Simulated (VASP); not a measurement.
# Band-edge properties of NaH, part 2 of 2

The runs below take NaH at its given cell and follow the band edges through several levels. The start is a cell from a database of measured crystal structures.

VASP 6.6.1, plane waves and PAW; the level of theory is named at each step.

So far. Step 10 (Bands of the strained cell, strain hydrostatic 0.5 %): The run ends at a pressure of -1.94 GPa. Step 12 (Bands of the strained cell, strain along x -0.5 %): The run ends at a pressure of -1.57 GPa.

## (13) Strained cell, atoms relaxed, strain along x 0.5 %

Input file INCAR:

```
SYSTEM = NaH
PREC = Accurate
ENCUT = 400
EDIFF = 1E-06
NELM = 100
ISMEAR = 0
SIGMA = 0.02
LREAL = .FALSE.
ALGO = Normal
GGA = PS
NBANDS = 10
LORBIT = 11
LWAVE = .FALSE.
LCHARG = .FALSE.
KPAR = 4
IBRION = 2
NSW = 30
ISIF = 2
EDIFFG = -0.003
```

Input file POSCAR:

```
NaH
1.0
    0.0000000000      2.4400000000      2.4400000000
    2.4522000000      0.0000000000      2.4400000000
    2.4522000000      2.4400000000      0.0000000000
Na H
1 1
Direct
    0.0000000000      0.0000000000      0.0000000000
    0.5000000000      0.5000000000      0.5000000000
```

Input file KPOINTS:

```
Automatic mesh
0
Gamma
10 10 10
0 0 0
```

PAW data sets: Na_pv and H (PBE family, release 64).

Started as:

```
> mpirun -np 4 vasp_std
```

The job ended after 4.8 s (4 MPI ranks of AMD EPYC 7R13 (Zen 3), shared host; peak memory 0.46 GiB).

The forces vanish from the start, and no atom moves.

## (14) Bands of the strained cell, strain along x 0.5 %

INCAR, as its differences from that of step 13:

```diff
@@ -10,3 +10,3 @@
 GGA = PS
-NBANDS = 10
+NBANDS = 16
 LORBIT = 11
@@ -15,5 +15,2 @@
 KPAR = 4
-IBRION = 2
-NSW = 30
 ISIF = 2
-EDIFFG = -0.003
```

POSCAR is that of step 13.

KPOINTS is that of step 13.

Input file KPOINTS_OPT:

```
Line mode
16
Line-mode
Reciprocal
  0.00000000   0.00000000   0.00000000 GAMMA
 -0.50000000  -0.50000000   0.00000000 X

 -0.50000000  -0.50000000   0.00000000 X
 -0.74751863  -0.50000000  -0.24751863 Y

 -0.74751863  -0.50000000  -0.24751863 Y
 -0.74751863  -0.37375931  -0.37375931 S

 -0.74751863  -0.37375931  -0.37375931 S
  0.00000000   0.00000000   0.00000000 GAMMA

  0.00000000   0.00000000   0.00000000 GAMMA
  0.00000000   0.50000000   0.50000000 Z

  0.00000000   0.50000000   0.50000000 Z
 -0.25248137   0.37375931   0.37375931 S1

 -0.25248137   0.37375931   0.37375931 S1
 -0.50000000   0.00000000   0.00000000 N

 -0.50000000   0.00000000   0.00000000 N
 -0.50000000  -0.25000000   0.25000000 P

 -0.50000000  -0.25000000   0.25000000 P
 -0.25248137   0.24751863   0.50000000 Y1

 -0.25248137   0.24751863   0.50000000 Y1
  0.00000000   0.50000000   0.50000000 Z

 -0.50000000  -0.50000000   0.00000000 X
 -0.50000000  -0.25000000   0.25000000 P
```

Started as:

```
> mpirun -np 4 vasp_std
```

Wall time 12 s (4 MPI ranks); peak memory 0.55 GiB; 45 s of CPU time.

Within 0.02 Å the cell has space group Fm-3m; at a tight tolerance a small distortion makes it I4/mmm.

Electronic bands along the path, in eV, zero at the valence-band top; v1 is the highest filled band, c1 the lowest empty one:

```csv
point,v1,c1,c2,c3,c4
Γ,-3.63,10.11,15.12,15.15,15.15
0.53 of the way,-2.13,6.96,10.98,11.37,11.38
X,-0.17,4.36,9.62,10.26,10.27
0.53 of the way,-0.08,4.74,7.31,8.67,13.44
Y,-0.01,5.71,5.71,8.02,15.88
0.47 of the way,-0.07,5.20,6.05,8.81,14.17
S,-0.13,5.00,6.03,10.93,11.40
0.47 of the way,-1.97,6.46,8.34,13.51,13.69
Γ,-3.63,10.11,15.12,15.15,15.15
0.47 of the way,-2.47,7.48,11.43,11.77,11.77
Z,-0.20,4.30,9.67,10.32,10.32
0.47 of the way,-0.16,4.45,7.92,10.46,10.79
S1,-0.13,5.00,6.03,10.93,11.40
0.47 of the way,-0.56,4.15,7.63,11.84,12.66
N,-0.89,3.50,10.39,12.97,13.05
0.53 of the way,-0.46,4.37,7.30,10.40,14.49
P,0.00,5.72,5.72,8.03,15.81
0.53 of the way,-0.12,5.04,6.05,10.68,11.52
Y1,-0.01,5.71,5.71,8.02,15.88
0.47 of the way,-0.10,4.70,7.32,8.67,13.57
Z,-0.20,4.30,9.67,10.32,10.32
jump to X,-0.17,4.36,9.62,10.26,10.27
0.47 of the way,-0.10,4.65,7.59,8.86,12.96
P,0.00,5.72,5.72,8.03,15.81
```

Of the projections kept (Na, H), the largest for each band there; the rest of the weight can lie on other orbitals:

```
point      v1       c1       c2       c3       c4
    Γ  H 0.62   H 0.73        -        -        -
    X  H 0.94  Na 0.93        -  Na 0.89  Na 0.89
    Y  H 0.95  Na 0.92  Na 0.92  Na 0.96  Na 0.65
    S  H 0.94  Na 0.93  Na 0.93  Na 0.87  Na 0.85
    Γ  H 0.62   H 0.73        -        -        -
    Z  H 0.93  Na 0.93        -  Na 0.89  Na 0.89
```

## (15) Deformation of the gap

This step: gap under strain, PBEsol; plane waves and PAW (VASP 6.6.1).

The slopes are differences of the gaps above.

Derived from the runs above.

Linear strain along the axis, or along all three; slopes differ where strain splits an edge or moves it to another point. Gap under strain:

```
     strain  gap at -0.5 % (eV)  gap unstrained (eV)  gap at +0.5 % (eV)  slope under compression (eV per unit strain)  slope under tension (eV per unit strain)
hydrostatic               3.539                3.516               3.493                                         -4.58                                     -4.62
    along x               3.521                3.516               3.504                                         -1.02                                     -2.42
```

## (16) Orbitals for bands with HSE06

This step: PBE; plane waves and PAW (Na_pv, H) (VASP 6.6.1).

The hybrid starts from PBE orbitals, which saves many expensive cycles.

Input file INCAR:

```
SYSTEM = NaH
PREC = Accurate
ENCUT = 400
EDIFF = 1E-05
NELM = 100
ISMEAR = 0
SIGMA = 0.02
LREAL = .FALSE.
ALGO = Normal
GGA = PE
NBANDS = 10
LORBIT = 11
LWAVE = .TRUE.
LCHARG = .FALSE.
KPAR = 4
```

Input file POSCAR:

```
NaH
1.0
    0.0000000000      2.4400000000      2.4400000000
    2.4400000000      0.0000000000      2.4400000000
    2.4400000000      2.4400000000      0.0000000000
Na H
1 1
Direct
    0.0000000000      0.0000000000      0.0000000000
    0.5000000000      0.5000000000      0.5000000000
```

Input file KPOINTS:

```
Automatic mesh
0
Gamma
6 6 6
0 0 0
```

Started as:

```
> mpirun -np 4 vasp_std
```

The job ended after 1.8 s (4 MPI ranks; peak memory 0.41 GiB).

A gap read on the k-mesh alone can miss the band edges.

Numbers from this step:

- bands: 10
- irreducible k-points: 16
- symmetry operations: 48
- free energy (TOTEN): -5.084 eV
- Fermi energy: -1.138 eV
- pressure: -1.128 GPa
- valence top at k: -0.3333, 0.5, 0.1667
- least direct gap at k: 0.5, 0, 0
- gap on the k-mesh: 3.752 eV
- least direct gap on the k-mesh: 4.551 eV

At this level the gap is 3.75 eV on the k-mesh of the self-consistent run, which can miss the band edges.

## (17) Bands with HSE06

This step: HSE06; plane waves and PAW (Na_pv, H) (VASP 6.6.1).

A quarter of screened exact exchange corrects much of the semilocal gap error; its cost forces a coarser mesh.

Input file INCAR:

```
SYSTEM = NaH
PREC = Accurate
ENCUT = 400
EDIFF = 1E-06
NELM = 100
ISMEAR = 0
SIGMA = 0.02
LREAL = .FALSE.
ALGO = Normal
LHFCALC = .TRUE.
AEXX = 0.25
GGA = PE
HFSCREEN = 0.2
LASPH = .TRUE.
NBANDS = 10
PRECFOCK = Fast
LORBIT = 11
LWAVE = .FALSE.
LCHARG = .FALSE.
KPAR = 4
ISIF = 2
```

POSCAR is that of step 16.

KPOINTS is that of step 16.

Input file KPOINTS_OPT:

```
Line mode
8
Line-mode
Reciprocal
  0.00000000   0.00000000   0.00000000 GAMMA
  0.50000000   0.00000000   0.50000000 X

  0.50000000   0.00000000   0.50000000 X
  0.50000000   0.25000000   0.75000000 W

  0.50000000   0.25000000   0.75000000 W
  0.37500000   0.37500000   0.75000000 K

  0.37500000   0.37500000   0.75000000 K
  0.00000000   0.00000000   0.00000000 GAMMA

  0.00000000   0.00000000   0.00000000 GAMMA
  0.50000000   0.50000000   0.50000000 L

  0.50000000   0.50000000   0.50000000 L
  0.62500000   0.25000000   0.62500000 U

  0.62500000   0.25000000   0.62500000 U
  0.50000000   0.25000000   0.75000000 W

  0.50000000   0.25000000   0.75000000 W
  0.50000000   0.50000000   0.50000000 L

  0.50000000   0.50000000   0.50000000 L
  0.37500000   0.37500000   0.75000000 K

  0.62500000   0.25000000   0.62500000 U
  0.50000000   0.00000000   0.50000000 X
```

The run starts from files that an earlier step left in the folder.

Started as:

```
> mpirun -np 4 vasp_std
```

It took 2.1 min on 4 MPI ranks; peak memory 0.9 GiB; 8.3 min of CPU time.

This step gave:

| Item | Value |
| --- | --- |
| SCF cycles | 8 |
| free energy (TOTEN) | -5.769 eV |
| Fermi energy | -1.898 eV |
| pressure | -1.476 GPa |
| least gap on mesh and path | 4.755 eV |
| least direct gap on mesh and path | 5.692 eV |
| valence top at k | 0.5, 0.25, 0.75 |

The electronic bands at the labelled points (eV, zero at the valence-band top; v1 is the highest filled band, c1 the lowest empty one):

| point | v1 | c1 | c2 | c3 |
| --- | --- | --- | --- | --- |
| Γ | -3.87 | 11.72 | 16.77 | 16.77 |
| 0.57 of the way | -2.02 | 7.99 | 12.30 | 12.77 |
| X | -0.18 | 5.61 | 11.14 | 11.80 |
| 0.43 of the way | -0.11 | 5.87 | 9.19 | 10.46 |
| W | 0.00 | 7.06 | 7.06 | 9.48 |
| 0.43 of the way | -0.06 | 6.57 | 7.42 | 10.16 |
| K | -0.12 | 6.33 | 7.41 | 12.41 |
| 0.43 of the way | -1.82 | 7.49 | 9.41 | 14.94 |
| Γ | -3.87 | 11.72 | 16.77 | 16.77 |
| 0.43 of the way | -3.03 | 9.09 | 12.99 | 15.40 |
| L | -0.94 | 4.76 | 11.96 | 14.61 |
| 0.43 of the way | -0.70 | 5.20 | 9.76 | 13.66 |
| U | -0.12 | 6.33 | 7.41 | 12.41 |
| 0.43 of the way | -0.08 | 6.47 | 7.43 | 10.66 |
| W | 0.00 | 7.06 | 7.06 | 9.48 |
| 0.43 of the way | -0.42 | 5.78 | 8.46 | 11.63 |
| L | -0.94 | 4.76 | 11.96 | 14.61 |
| 0.43 of the way | -0.70 | 5.20 | 9.76 | 13.66 |
| K | -0.12 | 6.33 | 7.41 | 12.41 |
| jump to U | -0.12 | 6.33 | 7.41 | 12.41 |
| 0.43 of the way | -0.12 | 5.85 | 8.91 | 12.00 |
| X | -0.18 | 5.61 | 11.14 | 11.80 |

Of the projections kept (Na, H), the largest for each band there; the rest of the weight can lie on other orbitals:

```
point      v1       c1       c2       c3
    Γ  H 0.63   H 0.71        -        -
    X  H 0.94  Na 0.93        -  Na 0.89
    W  H 0.96  Na 0.92  Na 0.92  Na 0.97
    K  H 0.94  Na 0.93  Na 0.94  Na 0.87
    Γ  H 0.63   H 0.71        -        -
    L  H 0.85  Na 0.96   H 0.65   H 1.00
```

At this level the gap is 4.75 eV.

On this path the gap is indirect, 4.76 eV, with the valence top at W and the conduction bottom at L. The least direct gap is 5.69 eV.

## (18) Results

* gap, PBEsol: 3.52 eV
* gap, HSE06 without spin-orbit coupling: 4.75 eV
* electron masses, over edge bands and x, y, z: 0.47 to 0.47 electron masses
* hole masses, over edge bands and x, y, z: 1.2 to 3.5 electron masses
* mean electronic dielectric constant: 3.24

What this shows: In this Fm-3m structure, which need not be the stable phase, the PBEsol gap is 3.52 eV and indirect; the smallest direct gap is 4.40 eV. HSE06, on a coarser mesh, gives 4.75 eV, 1.24 eV more. The two step lengths give masses within 8 % of each other, so the edges are near parabolic along x, y and z; other directions were not tested. An edge lies off the Cartesian axes of reciprocal space, where x, y and z need not be principal axes, so masses along them can mix longitudinal and transverse values. Stretching all axes by 0.5 % moves the gap by -23 meV. Where a small direct gap sets a mass, a semilocal functional that makes the gap too small makes the mass too light; phonons, excitons and temperature are left out.

[Lines on the potential files, build, host, timing and source positions are cut from VASP's logs without a mark.]

[Logs are printed without paths, hosts, clocks, repeated set-up lines and the standing remarks that a program may print on its own settings, such as how far it seeks lower states.]

[Hosts, paths, dates, database ids (printed as entryN), source tags and the programs' standing remarks are cut or masked in the printed files.]

[In band tables of VASP the shares of atoms and orbitals are scaled to a sum of 1 inside the atoms' spheres.]
